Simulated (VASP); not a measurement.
# TaSnO3 (Cm) in VASP: single point with PBEsol

Aim: the single point of TaSnO3 with PBEsol.

Program: VASP 6.6.1. These are calculated values, not measurements. Logs are shortened: lines on timing, memory, paths and dates and some standing lists are left out, and cuts for length are marked.

### Step 1. The cell of the first run

It takes space group Cm (No. 8, monoclinic). The conventional cell has a = 5.487 Å, b = 5.487 Å, c = 3.880 Å, α = 90.00°, β = 90.00°, γ = 90.00°. Within 2.6 Å of Ta (site symmetry m) lie 6 O at 1.94 Å. Sn (site symmetry m) has 12 O at 2.51 to 2.99 Å and 8 Ta at 3.08 to 3.64 Å within 3.7 Å. O (site symmetry 1) has 2 Ta at 1.94 Å and 1 Sn at 2.51 Å within 2.6 Å. O (site symmetry m) has 2 Ta at 1.94 Å and 1 Sn at 2.55 Å within 2.6 Å.

### Step 2. Single point, PBEsol (atom 2 (Sn) moved by (-0.200, -0.200) A along [1 1 0] and z)

Input file INCAR:

```
PREC = Accurate
ENCUT = 600
EDIFF = 1E-6
ISMEAR = 0
SIGMA = 0.15
LREAL = F
LASPH = T
NELM = 120
ALGO = Normal
ISIF = 2
LWAVE = F
LCHARG = F
GGA = PS
NBANDS = 30
GGA_COMPAT = F
```

Input file KPOINTS:

```
regular mesh
0
Gamma
  12 12 12
```

Input file POSCAR:

```
TaSnO3
1.0
    3.8800000000      0.0000000000      0.0000000000
    0.0000000000      3.8800000000      0.0000000000
    0.0000000000      0.0000000000      3.8800000000
Ta Sn O
1 1 3
Direct
    0.5000000000      0.5000000000      0.5000000000
   -0.0364488032     -0.0364488032     -0.0515463918
    0.0000000000      0.5000000000      0.5000000000
    0.5000000000      0.0000000000      0.5000000000
    0.5000000000      0.5000000000      0.0000000000
```

Potentials or basis: VASP PAW PBE potentials, release 64 (Ta_pv, Sn_d, O).

Run with:

```sh
> cat potpaw_PBE.64/Ta_pv/POTCAR potpaw_PBE.64/Sn_d/POTCAR potpaw_PBE.64/O/POTCAR > POTCAR
> mpirun -np 1 vasp_std > vasp.out
```

OUTCAR:

```text
PREC = Accurate
   ENCUT = 600
   EDIFF = 1E-6
   ISMEAR = 0
   LREAL = F
   LASPH = T
   NELM = 120
   ISIF = 2
   GGA = PS

 ion  position               nearest neighbor table
   1  0.500  0.500  0.500-   3 1.94   4 1.94   5 1.94   5 1.94   4 1.94   3 1.94   2 3.08   2 3.25
                             2 3.25   2 3.32   2 3.42   2 3.49   2 3.49   2 3.64
   2  0.964  0.964  0.948-   3 2.51   4 2.51   5 2.55   3 2.72   4 2.72   5 2.76   5 2.76   4 2.80
                             3 2.80   1 3.08   1 3.25   1 3.25   1 3.32   1 3.42   1 3.49   1 3.49
   3  0.000  0.500  0.500-   1 1.94   1 1.94   2 2.51   2 2.72   2 2.80
   4  0.500  0.000  0.500-   1 1.94   1 1.94   2 2.51   2 2.72   2 2.80
   5  0.500  0.500  0.000-   1 1.94   1 1.94   2 2.55   2 2.76   2 2.76

  LATTYP: Found a simple cubic cell.
 ALAT       =     3.8800000000

  Lattice vectors:

 A1 = (   3.8800000000,   0.0000000000,   0.0000000000)
 A2 = (   0.0000000000,   3.8800000000,   0.0000000000)
 A3 = (   0.0000000000,   0.0000000000,   3.8800000000)

Analysis of symmetry for initial positions (statically):
=====================================================================
 Subroutine PRICEL returns:
 Original cell was already a primitive cell.

 Routine SETGRP: Setting up the symmetry group for a
 simple cubic supercell.

 Subroutine GETGRP returns: Found  2 space group operations
 (whereof  2 operations were pure point group operations)
 out of a pool of 48 trial point group operations.

The static configuration has the point symmetry C_1h.

Analysis of symmetry for dynamics (positions and initial velocities):
=====================================================================
 Subroutine PRICEL returns:
 Original cell was already a primitive cell.

 Routine SETGRP: Setting up the symmetry group for a
 simple cubic supercell.

 Subroutine GETGRP returns: Found  2 space group operations
 (whereof  2 operations were pure point group operations)
 out of a pool of 48 trial point group operations.

The dynamic configuration has the point symmetry C_1h.

 Subroutine INISYM returns: Found  2 space group operations
 (whereof  2 operations are pure point group operations),
 and found     1 'primitive' translations

----------------------------------------------------------------------------------------

                                     Primitive cell

  volume of cell :      58.4111
[... 95 lines left out ...]
   EDIFF  = 0.1E-05   stopping-criterion for ELM
   LREAL  =      F    real-space projection
   EDIFFG = 0.1E-04   stopping-criterion for IOM
   NSW    =      0    number of steps for IOM
   IBRION =     -1    ionic relax: 0-MD 1-quasi-New 2-CG
   NFREE  =      0    steps in history (QN), initial steepest desc. (CG)
   ISIF   =      2    stress and relaxation
   ISYM   =      2    0-nonsym 1-usesym 2-fastsym
   POTIM  = 0.5000    time-step for ionic-motion
   TEBEG  =    0.0;   TEEND  =   0.0 temperature during run
   PSTRESS=    0.0 pullay stress
   NELECT =      43.0000    total number of electrons
   NUPDOWN=      -1.0000    fix difference up-down
   EMIN   =  10.00;   EMAX   =-10.00  energy-range for DOS
   EFERMI =   0.00;   METHOD = LEGACY
   ISMEAR =     0;   SIGMA  =   0.15  broadening in eV -4-tet -1-fermi 0-gaus
   EFERMI_NEDOS =   21; number of points for ismear=-14 and -15
   IALGO  =     38    algorithm
   IMIX   =      4    mixing-type and parameters
     AMIX     =   0.40;   BMIX     =  1.00
     AMIX_MAG =   1.60;   BMIX_MAG =  1.00
  volume/ion in A,a.u.               =      11.68        78.84
  Fermi-wavevector in a.u.,A,eV,Ry     =   1.478198  2.793389 29.729670  2.185069
  Thomas-Fermi vector in A             =   2.592509
   LORBIT       =      0    0 simple, 1 ext, 2 COOP (PROOUT), +10 PAW based schemes
   GGA     = PS    functional components
   LHFCALC =     F    Hartree Fock is set to
   AEXX    =    0.0000 exact exchange contribution
   IVDW    =     0    specifies the selected vdW correction
   LEPSILON=     F    determine dielectric tensor
   LRPA    =     F    only Hartree local field effects (RPA)
 non-spin polarized calculation
 Gauss-broadening in eV      SIGMA  =   0.15
  energy-cutoff  :      600.00
  volume of cell :       58.41
 maximum number of plane-waves:      1980
   NGX = 15   NGY = 15   NGZ = 15

 number of electron      42.9999985 magnetization

 Free energy of the ion-electron system (eV)
  ---------------------------------------------------
  ext. energy  EPLUGINS =         0.00000000
  ---------------------------------------------------
  free energy    TOTEN  =       -41.82558918 eV

  energy without entropy =      -41.79954194  energy(sigma->0) =      -41.81256556

 E-fermi :   9.3679     XC(G=0): -12.2678

 val. band max:        9.3664779911   @ k =  -0.0833   0.0000   0.1667
 cond. band min:       9.3682014031   @ k =  -0.2500   0.3333   0.1667
 fundamental gap:      0.0017234120
 Fermi energy:         9.3678504606

 k-point     1 :       0.0000    0.0000    0.0000
  band No.  band energies     occupation
      1     -26.9841      2.00000
      2     -26.9838      2.00000
      3     -26.9792      2.00000
      4     -13.8025      2.00000
      5     -13.7880      2.00000
      6     -13.7068      2.00000
[... 781 lines left out ...]
     29      16.0563      0.00000
     30      16.2949      0.00000

 [... further k-points ...]

------------------------ aborting loop because EDIFF is reached ----------------------------------------

  FORCE on cell =-STRESS in cart. coord.  units (eV):
  Direction    XX          YY          ZZ          XY          YZ          ZX
  --------------------------------------------------------------------------------------
  -------------------------------------------------------------------------------------
  Total       11.4590945     11.4590945     11.2324082      0.0637584      0.0816403      0.0816403
  in kB      314.3154345    314.3154345    308.0975770      1.7488521      2.2393403      2.2393389
  external PRESSURE =     312.2428153 kB  Pullay stress =       0.0000000 kB

 VOLUME and BASIS-vectors are now :
 -----------------------------------------------------------------------------
  energy-cutoff  :      600.00
  volume of cell :       58.41
      direct lattice vectors                 reciprocal lattice vectors
     3.880000000  0.000000000  0.000000000     0.257731959  0.000000000  0.000000000
     0.000000000  3.880000000  0.000000000     0.000000000  0.257731959  0.000000000
     0.000000000  0.000000000  3.880000000     0.000000000  0.000000000  0.257731959

 POSITION                                       TOTAL-FORCE (eV/Angst)
 -----------------------------------------------------------------------------------
      1.94000      1.94000      1.94000        -0.479580     -0.479580     -0.655883
      3.73858      3.73858      3.68000         0.281136      0.281136      0.396620
      0.00000      1.94000      1.94000         0.031307      0.078800      0.114718
      1.94000      0.00000      1.94000         0.078800      0.031307      0.114718
      1.94000      1.94000      0.00000         0.088337      0.088337      0.029827
 -----------------------------------------------------------------------------------
    total drift:                               -0.000041     -0.000041     -0.000007

  FREE ENERGIE OF THE ION-ELECTRON SYSTEM (eV)
  ---------------------------------------------------
  free  energy   TOTEN  =       -41.8255891821 eV

  energy  without entropy=      -41.7995419445  energy(sigma->0) =      -41.81256556
```

Run time: 11 min. Hardware: 1 thread of Intel Xeon 8259CL, shared host; peak memory 0.94 GiB.

Results:

```
Free energy            : -41.8256 eV
Pressure               : 31.2 GPa
Largest force          : 0.943 eV/Å
Band gap on the k mesh : zero (an odd number of electrons rules out a gap without spin polarisation)
```

Forces in eV/Å, atoms in the order of the input:
```
Ta  -0.480 -0.480 -0.656
Sn   0.281  0.281  0.397
O    0.031  0.079  0.115
O    0.079  0.031  0.115
O    0.088  0.088  0.030
```

Caveat: the cell differs from its parent crystal (atom 2 (Sn) moved by (-0.200, -0.200) A along [1 1 0] and z); the cell stands under pressure; the PAW data sets were made with another functional, which shifts forces and pressure a little; spin-orbit coupling is left out, which moves the levels of the heavy elements; an odd number of electrons without spin polarisation forces a metal; a magnetic or distorted state may lie lower.
